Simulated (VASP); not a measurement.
# Band-edge properties of CdCl2 (P-4m2), part 10 of 10

Aim: the gap of CdCl2, the masses at its band edges and their response to strain. The start is a computed cell from the Materials Project.

VASP 6.6.1, plane waves and PAW; the level of theory is named at each step.

So far, least gap on mesh and path (eV): step 3 (bands on a dense mesh) 2.99; step 8 (k-mesh 8×8×6, points per path segment 16) 2.99; step 10 (k-mesh 8×8×6, points per path segment 16, strain hydrostatic …) 2.97; step 18 (k-mesh 8×8×6, points per path segment 16, strain along y -0.5 %) 2.98; step 22 (k-mesh 8×8×6, points per path segment 16, strain along z -0.5 %) 2.97.

### 24. Bands of the strained cell

Level of this step: PBEsol; plane waves and PAW (Cd, Cl) (VASP).

INCAR reads:

```
SYSTEM = CdCl2
PREC = Accurate
ENCUT = 400
EDIFF = 1E-06
NELM = 100
ISMEAR = 0
SIGMA = 0.02
LREAL = .FALSE.
ALGO = Normal
GGA = PS
NBANDS = 26
LORBIT = 11
LWAVE = .FALSE.
LCHARG = .FALSE.
KPAR = 4
ISIF = 2
```

POSCAR reads:

```
CdCl2
1.0
    4.0770760000      0.0000000000      0.0000000000
    0.0000000000      4.0770760000      0.0000000000
    0.0000000000      0.0000000000      5.3732887800
Cd Cl
1 2
Direct
    0.5000000000      0.5000000000      0.5000000000
    0.0000000000      0.5000000000      0.2365689313
    0.5000000000      0.0000000000      0.7634310687
```

KPOINTS reads:

```
Automatic mesh
0
Gamma
8 8 6
0 0 0
```

KPOINTS_OPT reads:

```
Line mode
16
Line-mode
Reciprocal
  0.00000000   0.00000000   0.00000000 GAMMA
  0.00000000   0.50000000   0.00000000 X

  0.00000000   0.50000000   0.00000000 X
  0.50000000   0.50000000   0.00000000 M

  0.50000000   0.50000000   0.00000000 M
  0.00000000   0.00000000   0.00000000 GAMMA

  0.00000000   0.00000000   0.00000000 GAMMA
  0.00000000   0.00000000   0.50000000 Z

  0.00000000   0.00000000   0.50000000 Z
  0.00000000   0.50000000   0.50000000 R

  0.00000000   0.50000000   0.50000000 R
  0.50000000   0.50000000   0.50000000 A

  0.50000000   0.50000000   0.50000000 A
  0.00000000   0.00000000   0.50000000 Z

  0.00000000   0.50000000   0.00000000 X
  0.00000000   0.50000000   0.50000000 R

  0.50000000   0.50000000   0.00000000 M
  0.50000000   0.50000000   0.50000000 A
```

PAW data sets: Cd and Cl (PBE family, release 64).

On the command line:

```console
$ mpirun -np 4 vasp_std
```

The program printed:

```text
[... set-up lines as in an earlier step ...]
 entering main loop
       N       E                     dE             d eps       ncg     rms          rms(c)
DAV:   1     0.154566677552E+03    0.15457E+03   -0.10460E+04  3128   0.720E+02
DAV:   2     0.501355749035E+00   -0.15407E+03   -0.14761E+03  3758   0.208E+02
DAV:   3    -0.875660669546E+01   -0.92580E+01   -0.92172E+01  3880   0.524E+01
DAV:   4    -0.884303475605E+01   -0.86428E-01   -0.86407E-01  3876   0.521E+00
[...]
DAV:  12    -0.816118544402E+01   -0.37563E-04   -0.35393E-05  3380   0.306E-02    0.643E-03
DAV:  13    -0.816118897809E+01   -0.35341E-05   -0.43945E-06  3804   0.148E-02    0.697E-03
DAV:  14    -0.816118985917E+01   -0.88108E-06   -0.93788E-07  2920   0.526E-03
   1 F= -.81611899E+01 E0= -.81611899E+01  d E =-.456782E-11
 Start KPOINTS_OPT (optional k-point list driver)
k-point batch [1-60\144]
       N       E                     dE             ncg
DAV:   1    -0.620200348028E+03   -0.23336E+05     3192
DAV:   2    -0.965739194769E+04   -0.90372E+04     3740
DAV:   3    -0.101960601039E+05   -0.53867E+03     3914
DAV:   4    -0.102010011688E+05   -0.49411E+01     3806
DAV:   5    -0.102010763102E+05   -0.75141E-01     3944
DAV:   6    -0.102010778299E+05   -0.15197E-02     3782
DAV:   7    -0.102010778643E+05   -0.34442E-04     3940
DAV:   8    -0.102010778650E+05   -0.69856E-06     2848
[...]
k-point batch [121-144\144]
       N       E                     dE             ncg
DAV:   1     0.230326442437E+05   -0.18571E+05     1280
DAV:   2     0.195511970714E+05   -0.34814E+04     1490
DAV:   3     0.193505305320E+05   -0.20067E+03     1524
DAV:   4     0.193486872387E+05   -0.18433E+01     1704
DAV:   5     0.193486582535E+05   -0.28985E-01     1532
DAV:   6     0.193486576576E+05   -0.59587E-03     1686
DAV:   7     0.193486576442E+05   -0.13393E-04     1492
DAV:   8     0.193486576440E+05   -0.27411E-06     1348
```

Run time: 26 s. Hardware: 4 MPI ranks of Intel Xeon Platinum 8488C (Sapphire Rapids), shared host; peak memory 1 GiB; 93 s of CPU time.

From OUTCAR (step 24):

```text
  Total       -0.3957813     -0.3957813     -0.1358209      0.0000000      0.0000000      0.0000000
  in kB       -7.0995048     -7.0995048     -2.4363477      0.0000000      0.0000000      0.0000000
  external PRESSURE =      -5.5451191 kB  Pullay stress =       0.0000000 kB

 POSITION                                       TOTAL-FORCE (eV/Angst)
 -----------------------------------------------------------------------------------
      2.03854      2.03854      2.68664         0.000000     -0.000000      0.000000
      0.00000      2.03854      1.27115         0.000000      0.000000      0.003150
      2.03854      0.00000      4.10214        -0.000000      0.000000     -0.003150
 -----------------------------------------------------------------------------------
    total drift:                                0.000000      0.000000      0.000000

  FREE ENERGIE OF THE ION-ELECTRON SYSTEM (eV)
  ---------------------------------------------------
  free  energy   TOTEN  =        -8.1611898592 eV

  energy  without entropy=       -8.1611898592  energy(sigma->0) =       -8.16118986

[... 2 parts as in an earlier step ...]

[... 1 further part left out ...]
[key lines of the parts left out:]
E-fermi :  -1.4658
```

The electronic bands at the labelled points (eV, zero at the valence-band top; v1 is the highest filled band, c1 the lowest empty one):

```tsv
point	v4	v3	v2	v1	c1	c2	c3	c4
Γ	-1.32	-0.05	0.00	0.00	3.00	5.94	8.21	9.61
0.47 of the way	-1.14	-0.59	-0.34	-0.07	3.93	6.77	8.04	9.68
X	-0.99	-0.97	-0.87	-0.22	4.97	7.44	7.97	9.63
0.47 of the way	-1.37	-1.03	-1.02	-0.40	5.45	6.91	7.41	9.13
M	-1.24	-1.19	-1.19	-0.46	5.73	6.27	6.27	9.42
0.47 of the way	-1.50	-0.87	-0.66	-0.36	4.93	7.41	7.42	9.20
Γ	-1.32	-0.05	0.00	0.00	3.00	5.94	8.21	9.61
0.47 of the way	-1.22	-0.39	-0.11	-0.11	3.57	5.99	8.47	9.68
Z	-1.05	-0.76	-0.29	-0.29	4.38	5.84	9.17	9.70
0.47 of the way	-0.95	-0.49	-0.30	-0.26	4.47	6.77	8.28	9.33
R	-0.82	-0.39	-0.28	-0.22	4.30	7.41	8.51	8.83
0.47 of the way	-1.66	-0.72	-0.60	-0.40	5.31	7.75	8.00	9.28
A	-1.40	-1.40	-1.05	-0.72	6.20	7.57	7.57	10.08
0.53 of the way	-1.26	-0.92	-0.34	-0.21	5.05	7.61	8.15	8.38
Z	-1.05	-0.76	-0.29	-0.29	4.38	5.84	9.17	9.70
jump to X	-0.99	-0.97	-0.87	-0.22	4.97	7.44	7.97	9.63
0.47 of the way	-0.85	-0.70	-0.58	-0.22	4.66	7.46	8.20	9.21
R	-0.82	-0.39	-0.28	-0.22	4.30	7.41	8.51	8.83
jump to M	-1.24	-1.19	-1.19	-0.46	5.73	6.27	6.27	9.42
0.47 of the way	-1.28	-1.28	-1.18	-0.56	5.94	6.76	6.76	9.66
A	-1.40	-1.40	-1.05	-0.72	6.20	7.57	7.57	10.08
```

Of the projections kept (Cd, Cl), the largest for each band there; the rest of the weight can lie on other orbitals:

```tsv
point	v4	v3	v2	v1	c1	c2	c3	c4
Γ	Cl 0.86	Cl 0.89	Cl 0.91	Cl 0.91	Cd 0.54	Cd 0.87	Cd 0.87	Cd 0.80
X	Cl 0.93	Cl 0.83	Cl 0.80	Cl 0.97	Cd 0.54	Cl 0.68	Cd 0.65	Cd 0.83
M	Cl 0.90	Cl 0.92	Cl 0.92	Cl 1.00	Cd 0.65	Cd 0.69	Cd 0.69	Cd 0.69
Γ	Cl 0.86	Cl 0.89	Cl 0.91	Cl 0.91	Cd 0.54	Cd 0.87	Cd 0.87	Cd 0.80
Z	Cl 0.84	Cl 0.85	Cl 0.92	Cl 0.92	Cl 0.55	Cd 0.64	Cd 0.84	Cd 0.52
R	Cl 0.80	Cl 0.86	Cl 0.96	Cl 0.97	Cd 0.66	Cl 0.61	Cl 0.58	Cd 0.89
```

For the least gap on mesh and path, step 8 gave 2.99 eV; this run, with strain along z 0.5 %, gives 3.00 eV.

### 25. Deformation of the gap

This step: gap under strain, PBEsol; plane waves and PAW (VASP 6.6.1).

The slopes are differences of the gaps above.

No new run; the numbers come from the runs before.

Linear strain along the axis, or along all three, without spin-orbit coupling; gaps are the least on mesh and path; a direction without two finished runs is left out; the two slopes differ by curvature, or where strain splits an edge or moves it to another point. Gap under strain:

```tsv
strain	gap at -0.5 % (eV)	gap unstrained (eV)	gap at +0.5 % (eV)	slope under compression (eV per unit strain)	slope under tension (eV per unit strain)
hydrostatic	2.971	2.986	2.999	2.92	2.76
along x	2.979	2.986	2.982	1.24	-0.78
along y	2.979	2.986	2.982	1.24	-0.78
along z	2.975	2.986	2.996	2.2	2.16
```

### 26. Orbitals for bands with HSE06

This step: PBE; plane waves and PAW (Cd, Cl) (VASP 6.6.1).

The hybrid starts from PBE orbitals, which saves many expensive cycles.

INCAR reads:

```
SYSTEM = CdCl2
PREC = Accurate
ENCUT = 400
EDIFF = 1E-05
NELM = 100
ISMEAR = 0
SIGMA = 0.02
LREAL = .FALSE.
ALGO = Normal
GGA = PE
NBANDS = 19
LORBIT = 11
LWAVE = .TRUE.
LCHARG = .FALSE.
KPAR = 4
```

POSCAR reads:

```
CdCl2
1.0
    4.0770760000      0.0000000000      0.0000000000
    0.0000000000      4.0770760000      0.0000000000
    0.0000000000      0.0000000000      5.3465560000
Cd Cl
1 2
Direct
    0.5000000000      0.5000000000      0.5000000000
    0.0000000000      0.5000000000      0.2354569280
    0.5000000000      0.0000000000      0.7645430720
```

KPOINTS reads:

```
Automatic mesh
0
Gamma
4 4 4
0 0 0
```

On the command line:

```console
$ mpirun -np 4 vasp_std
```

The program printed:

```text
[banner, memory and clock lines left out]
running    4 mpi-ranks, on    1 nodes
 distrk:  each k-point on    1 cores,    4 groups
 distr:  one band on    1 cores,    1 groups

 POSCAR found type information on POSCAR CdCl
 POSCAR found :  2 types and       3 ions
 LDA part: xc-table for (Slater+PW92), standard interpolation
 POSCAR, INCAR and KPOINTS ok, starting setup
 FFT: planning ... GRIDC
 FFT: planning ... GRID_SOFT
 FFT: planning ... GRID
 WAVECAR not read
 entering main loop
       N       E                     dE             d eps       ncg     rms          rms(c)
DAV:   1     0.155301761348E+03    0.15530E+03   -0.10743E+04   684   0.978E+02
DAV:   2     0.114293724815E+01   -0.15416E+03   -0.15090E+03   848   0.261E+02
DAV:   3    -0.817080131082E+01   -0.93137E+01   -0.92831E+01   794   0.656E+01
DAV:   4    -0.827881131845E+01   -0.10801E+00   -0.10797E+00   818   0.757E+00
DAV:   5    -0.828053433986E+01   -0.17230E-02   -0.17230E-02   851   0.929E-01    0.815E+00
DAV:   6    -0.757743284484E+01    0.70310E+00   -0.12158E+00   892   0.148E+01    0.675E+00
DAV:   7    -0.751673478201E+01    0.60698E-01   -0.44999E-01   752   0.486E+00    0.335E+00
DAV:   8    -0.751506142265E+01    0.16734E-02   -0.92219E-02   835   0.355E+00    0.649E-01
DAV:   9    -0.751281568416E+01    0.22457E-02   -0.14006E-02   774   0.165E+00    0.228E-01
DAV:  10    -0.751326699007E+01   -0.45131E-03   -0.16650E-03   749   0.292E-01    0.598E-02
DAV:  11    -0.751332504357E+01   -0.58054E-04   -0.11295E-04   847   0.113E-01    0.390E-02
DAV:  12    -0.751339088541E+01   -0.65842E-04   -0.72947E-05   720   0.675E-02    0.627E-03
DAV:  13    -0.751339169996E+01   -0.81455E-06   -0.38213E-06   661   0.235E-02
   1 F= -.75133917E+01 E0= -.75133917E+01  d E =-.172373E-23
 writing wavefunctions
```

Wall time 4.2 s (4 MPI ranks); peak memory 0.67 GiB; 13 s of CPU time.

OUTCAR, selected parts (step 26):

```text
   k-points           NKPTS =     18   k-points in BZ     NKDIM =     18   number of bands    NBANDS=     19

   NELECT =      26.0000    total number of electrons

 E-fermi :  -1.3110

 k-point     1 :       0.0000    0.0000    0.0000
  band No.  band energies     occupation
    ...
      9      -2.7525      2.00000
     10      -2.7525      2.00000
     11      -1.4966      2.00000
     12      -1.4478      2.00000
     13      -1.4478      2.00000
     14       1.6677      0.00000
     15       4.6438      0.00000
     16       6.8980      0.00000
     17       8.2758      0.00000
     18       8.2758      0.00000
    ...

  Total        0.7906506      0.7906506      0.9343970      0.0000000      0.0000000      0.0000000
  in kB       14.2535641     14.2535641     16.8449707      0.0000000      0.0000000      0.0000000
  external PRESSURE =      15.1173663 kB  Pullay stress =       0.0000000 kB

 POSITION                                       TOTAL-FORCE (eV/Angst)
 -----------------------------------------------------------------------------------
      2.03854      2.03854      2.67328        -0.000000     -0.000000     -0.000000
      0.00000      2.03854      1.25888         0.000000      0.000000     -0.223657
      2.03854      0.00000      4.08767        -0.000000      0.000000      0.223657
 -----------------------------------------------------------------------------------
    total drift:                                0.000000      0.000000      0.000000

  FREE ENERGIE OF THE ION-ELECTRON SYSTEM (eV)
  ---------------------------------------------------
  free  energy   TOTEN  =        -7.5133917000 eV

  energy  without entropy=       -7.5133917000  energy(sigma->0) =       -7.51339170

[... 6 parts as in an earlier step ...]

[... 10 further parts left out ...]
```

A gap read on the k-mesh alone can miss the band edges.

Numbers from this step:

```yaml
scf_cycles: 13
bands: 19
irreducible_k_points: 18
free_energy_toten: -7.513 eV
fermi_energy: -1.311 eV
pressure: 1.512 GPa
gap_on_the_k_mesh: 3.115 eV
least_direct_gap_on_the_k_mesh: 3.115 eV
```

Force by atom:

```tsv
atom	x (eV/Å)	y (eV/Å)	z (eV/Å)	size
Cd1	0.000	0.000	0.000	0.000
Cl2	0.000	0.000	-0.224	0.224
Cl3	0.000	0.000	0.224	0.224
```

At this level the gap is 3.12 eV on the k-mesh of the self-consistent run, which can miss the band edges.

### 27. Bands with HSE06

This step: HSE06; plane waves and PAW (Cd, Cl) (VASP 6.6.1).

A quarter of screened exact exchange corrects much of the semilocal gap error; its cost forces a coarser mesh.

INCAR reads:

```
SYSTEM = CdCl2
PREC = Accurate
ENCUT = 400
EDIFF = 1E-06
NELM = 100
ISMEAR = 0
SIGMA = 0.02
LREAL = .FALSE.
ALGO = Normal
LHFCALC = .TRUE.
AEXX = 0.25
GGA = PE
HFSCREEN = 0.2
LASPH = .TRUE.
NBANDS = 19
PRECFOCK = Fast
LORBIT = 11
LWAVE = .FALSE.
LCHARG = .FALSE.
KPAR = 4
ISIF = 2
```

POSCAR is that of step 26.

KPOINTS is that of step 26.

Changes to KPOINTS_OPT since step 24:

```diff
@@ -1,3 +1,3 @@
 Line mode
-16
+8
 Line-mode
```

The WAVECAR or CHGCAR of an earlier step is read.

On the command line:

```console
$ mpirun -np 4 vasp_std
```

The program printed:

```text
[banner, memory and clock lines left out]
running    4 mpi-ranks, on    1 nodes
 distrk:  each k-point on    1 cores,    4 groups
 distr:  one band on    1 cores,    1 groups

 POSCAR found type information on POSCAR CdCl
 POSCAR found :  2 types and       3 ions
 LDA part: xc-table for (Slater+PW92), standard interpolation
 found WAVECAR, reading the header
 POSCAR, INCAR and KPOINTS ok, starting setup
 FFT: planning ... GRIDC
 FFT: planning ... GRID_SOFT
 FFT: planning ... GRID
 reading WAVECAR
 the WAVECAR file was read successfully
 initial charge from wavefunction
 entering main loop
       N       E                     dE             d eps       ncg     rms          rms(c)
DAV:   1    -0.964421335858E+01   -0.96442E+01   -0.46914E-01   687   0.567E+00    0.159E+00
DAV:   2    -0.964839838758E+01   -0.41850E-02   -0.37362E-02   797   0.211E+00    0.918E-01
DAV:   3    -0.964686132224E+01    0.15371E-02   -0.34945E-03   870   0.580E-01    0.559E-01
DAV:   4    -0.964659467829E+01    0.26664E-03   -0.61600E-04   750   0.198E-01    0.343E-01
DAV:   5    -0.964653489810E+01    0.59780E-04   -0.88246E-05   763   0.727E-02    0.206E-01
DAV:   6    -0.964651420370E+01    0.20694E-04   -0.15739E-05   791   0.323E-02    0.122E-01
DAV:   7    -0.964650758687E+01    0.66168E-05   -0.58754E-06   774   0.186E-02    0.720E-02
DAV:   8    -0.964650578836E+01    0.17985E-05   -0.20716E-06   656   0.111E-02    0.427E-02
DAV:   9    -0.964650549296E+01    0.29540E-06   -0.86283E-07   584   0.734E-03
   1 F= -.96465055E+01 E0= -.96465055E+01  d E =-.133964E-30
 Start KPOINTS_OPT (optional k-point list driver)
k-point batch [1-18\72]
       N       E                     dE             ncg
DAV:   1    -0.138826720527E+03   -0.97353E+04      684
DAV:   2    -0.345311645553E+04   -0.33143E+04      775
DAV:   3    -0.373426546849E+04   -0.28115E+03      787
DAV:   4    -0.374010882460E+04   -0.58434E+01      824
DAV:   5    -0.374017429992E+04   -0.65475E-01      812
DAV:   6    -0.374017542740E+04   -0.11275E-02      860
DAV:   7    -0.374017545028E+04   -0.22883E-04      870
DAV:   8    -0.374017545079E+04   -0.50650E-06      643
[...]
k-point batch [55-72\72]
       N       E                     dE             ncg
DAV:   1    -0.198663618845E+03   -0.11980E+05      692
DAV:   2    -0.348571285095E+04   -0.32870E+04      770
DAV:   3    -0.375163270812E+04   -0.26592E+03      786
DAV:   4    -0.375701580014E+04   -0.53831E+01      868
DAV:   5    -0.375707470319E+04   -0.58903E-01      871
DAV:   6    -0.375707562042E+04   -0.91723E-03      875
DAV:   7    -0.375707564042E+04   -0.19995E-04      880
DAV:   8    -0.375707564089E+04   -0.46770E-06      669
```

Wall time 6 min (4 MPI ranks); peak memory 1.3 GiB.

OUTCAR, selected parts (step 27):

```text
   k-points           NKPTS =     18   k-points in BZ     NKDIM =     64   number of bands    NBANDS=     19

   NELECT =      26.0000    total number of electrons

  exchange ACFDT corr.  =         0.00000000  see jH, gK, PRB 81, 115126

 E-fermi :  -2.2709

 k-point     1 :       0.0000    0.0000    0.0000
  band No.  band energies     occupation
    ...
      9      -3.7731      2.00000
     10      -3.7731      2.00000
     11      -2.4382      2.00000
     12      -2.4298      2.00000
     13      -2.4298      2.00000
     14       2.0963      0.00000
     15       5.0021      0.00000
     16       7.2814      0.00000
     17       8.9145      0.00000
     18       8.9145      0.00000
    ...

  Total        0.3364507      0.3364507      0.4012597      0.0000000      0.0000000      0.0000000
  in kB        6.0654114      6.0654114      7.2337643      0.0000000      0.0000000      0.0000000
  external PRESSURE =       6.4548623 kB  Pullay stress =       0.0000000 kB

 POSITION                                       TOTAL-FORCE (eV/Angst)
 -----------------------------------------------------------------------------------
      2.03854      2.03854      2.67328        -0.000000     -0.000000      0.000000
      0.00000      2.03854      1.25888         0.000000      0.000000     -0.074532
      2.03854      0.00000      4.08767         0.000000     -0.000000      0.074532
 -----------------------------------------------------------------------------------
    total drift:                                0.000002      0.000001      0.000020

  FREE ENERGIE OF THE ION-ELECTRON SYSTEM (eV)
  ---------------------------------------------------
  free  energy   TOTEN  =        -9.6465054930 eV

  energy  without entropy=       -9.6465054930  energy(sigma->0) =       -9.64650549

[... 7 parts as in an earlier step ...]

[... 9 further parts left out ...]
```

The k-mesh is coarse for exact exchange; levels may shift by about 0.1 eV on a finer one.

Numbers from this step:

| Property | Result |
| --- | --- |
| SCF cycles | 9 |
| free energy (TOTEN) | -9.647 eV |
| Fermi energy | -2.271 eV |
| pressure | 0.6455 GPa |
| least gap on mesh and path | 4.526 eV |
| least direct gap on mesh and path | 4.526 eV |

The electronic bands at the labelled points (eV, zero at the valence-band top; v1 is the highest filled band, c1 the lowest empty one):

```tsv
point	v4	v3	v2	v1	c1	c2	c3	c4
Γ	-1.34	-0.01	0.00	0.00	4.53	7.43	9.71	11.34
0.43 of the way	-1.18	-0.56	-0.27	-0.07	5.37	8.17	9.69	11.43
X	-1.06	-0.98	-0.83	-0.29	6.68	9.00	9.56	11.39
0.43 of the way	-1.27	-1.10	-1.03	-0.45	7.12	8.50	9.12	10.64
M	-1.39	-1.20	-1.20	-0.52	7.45	7.74	7.74	10.93
0.43 of the way	-1.50	-1.01	-0.72	-0.43	6.71	8.87	8.89	11.11
Γ	-1.34	-0.01	0.00	0.00	4.53	7.43	9.71	11.34
0.43 of the way	-1.24	-0.30	-0.11	-0.11	5.03	7.52	9.94	11.41
Z	-1.03	-0.77	-0.34	-0.34	6.01	7.38	10.72	11.22
0.57 of the way	-0.88	-0.43	-0.31	-0.31	6.09	8.66	9.79	10.86
R	-0.77	-0.35	-0.29	-0.29	5.94	8.97	10.21	10.48
0.57 of the way	-1.86	-0.86	-0.79	-0.52	7.34	9.36	9.43	11.01
A	-1.40	-1.40	-1.16	-0.82	8.00	9.15	9.15	11.64
0.43 of the way	-1.36	-1.13	-0.46	-0.32	7.06	9.44	9.83	10.02
Z	-1.03	-0.77	-0.34	-0.34	6.01	7.38	10.72	11.22
jump to X	-1.06	-0.98	-0.83	-0.29	6.68	9.00	9.56	11.39
0.43 of the way	-0.80	-0.72	-0.65	-0.29	6.37	9.03	9.79	10.96
R	-0.77	-0.35	-0.29	-0.29	5.94	8.97	10.21	10.48
jump to M	-1.39	-1.20	-1.20	-0.52	7.45	7.74	7.74	10.93
0.43 of the way	-1.32	-1.28	-1.28	-0.62	7.66	8.19	8.19	11.15
A	-1.40	-1.40	-1.16	-0.82	8.00	9.15	9.15	11.64
```

Of the projections kept (Cd, Cl), the largest for each band there; the rest of the weight can lie on other orbitals:

```tsv
point	v4	v3	v2	v1	c1	c2	c3	c4
Γ	Cl 0.88	Cl 0.90	Cl 0.91	Cl 0.91	Cd 0.57	Cd 0.88	Cd 0.89	Cd 0.81
X	Cl 0.94	Cl 0.85	Cl 0.82	Cl 0.97	Cd 0.58	Cl 0.67	Cd 0.66	Cd 0.83
M	Cl 0.92	Cl 0.92	Cl 0.92	Cl 1.00	Cd 0.69	Cd 0.70	Cd 0.70	Cd 0.69
Γ	Cl 0.88	Cl 0.90	Cl 0.91	Cl 0.91	Cd 0.57	Cd 0.88	Cd 0.89	Cd 0.81
Z	Cl 0.86	Cl 0.87	Cl 0.92	Cl 0.92	Cl 0.51	Cd 0.64	Cd 0.87	Cd 0.55
R	Cl 0.82	Cl 0.87	Cl 0.96	Cl 0.97	Cd 0.69	Cl 0.61	Cl 0.57	Cd 0.90
```

Force by atom:

```tsv
atom	x (eV/Å)	y (eV/Å)	z (eV/Å)	size
Cd1	0.0000	0.0000	0.0000	0.0000
Cl2	0.0000	0.0000	-0.0745	0.0745
Cl3	0.0000	0.0000	0.0745	0.0745
```

At this level the gap is 4.53 eV.

### 28. What came out

```json
{
 "gap, PBEsol": "2.99 eV",
 "gap with spin-orbit coupling": "2.96 eV",
 "gap, HSE06 without spin-orbit coupling": "4.53 eV",
 "electron masses, over the table's valid entries, with spin-orbit coupling": "0.37 to 0.41 electron masses",
 "hole masses, over the table's valid entries, with spin-orbit coupling": "1.0 to 2.2 electron masses",
 "mean electronic dielectric constant": "3.10"
}
```

In words: In this P-4m2 structure the PBEsol gap is 2.99 eV and direct. Spin-orbit coupling changes the gap by -25 meV on the same mesh. HSE06, on a coarser mesh, gives 4.53 eV, 1.54 eV more. Along x and y spin-orbit coupling splits an edge linearly in k, so no single mass describes it there; the table's values are means over the split pair. For the other bands and directions, the masses of the two step lengths differ by up to 1 %, so those bands are near parabolic there; other directions were not tested. The strain series leaves spin-orbit coupling out, which changes how the degenerate or nearly degenerate top splits under uniaxial strain, so those slopes would differ with it. Stretching all axes by 0.5 % moves the gap by +14 meV. Where a small direct gap sets a mass, a semilocal functional that makes the gap too small makes the mass too light; phonons, excitons and temperature are left out.

[Lines on the potential files, build, host, timing and source positions are cut from VASP's logs without a mark.]

[Logs are printed without paths, hosts, clocks, repeated set-up lines and the standing remarks that a program may print on its own settings, such as how far it seeks lower states.]

[Hosts, paths, dates, database ids (printed as entryN), source tags and the programs' standing remarks are cut or masked in the printed files.]

[In band tables of VASP the shares of atoms and orbitals are scaled to a sum of 1 inside the atoms' spheres.]

[Gaps and slopes under strain along one axis are those of the sampled path and mesh points; where strain splits equal valleys, another of them can be the edge.]
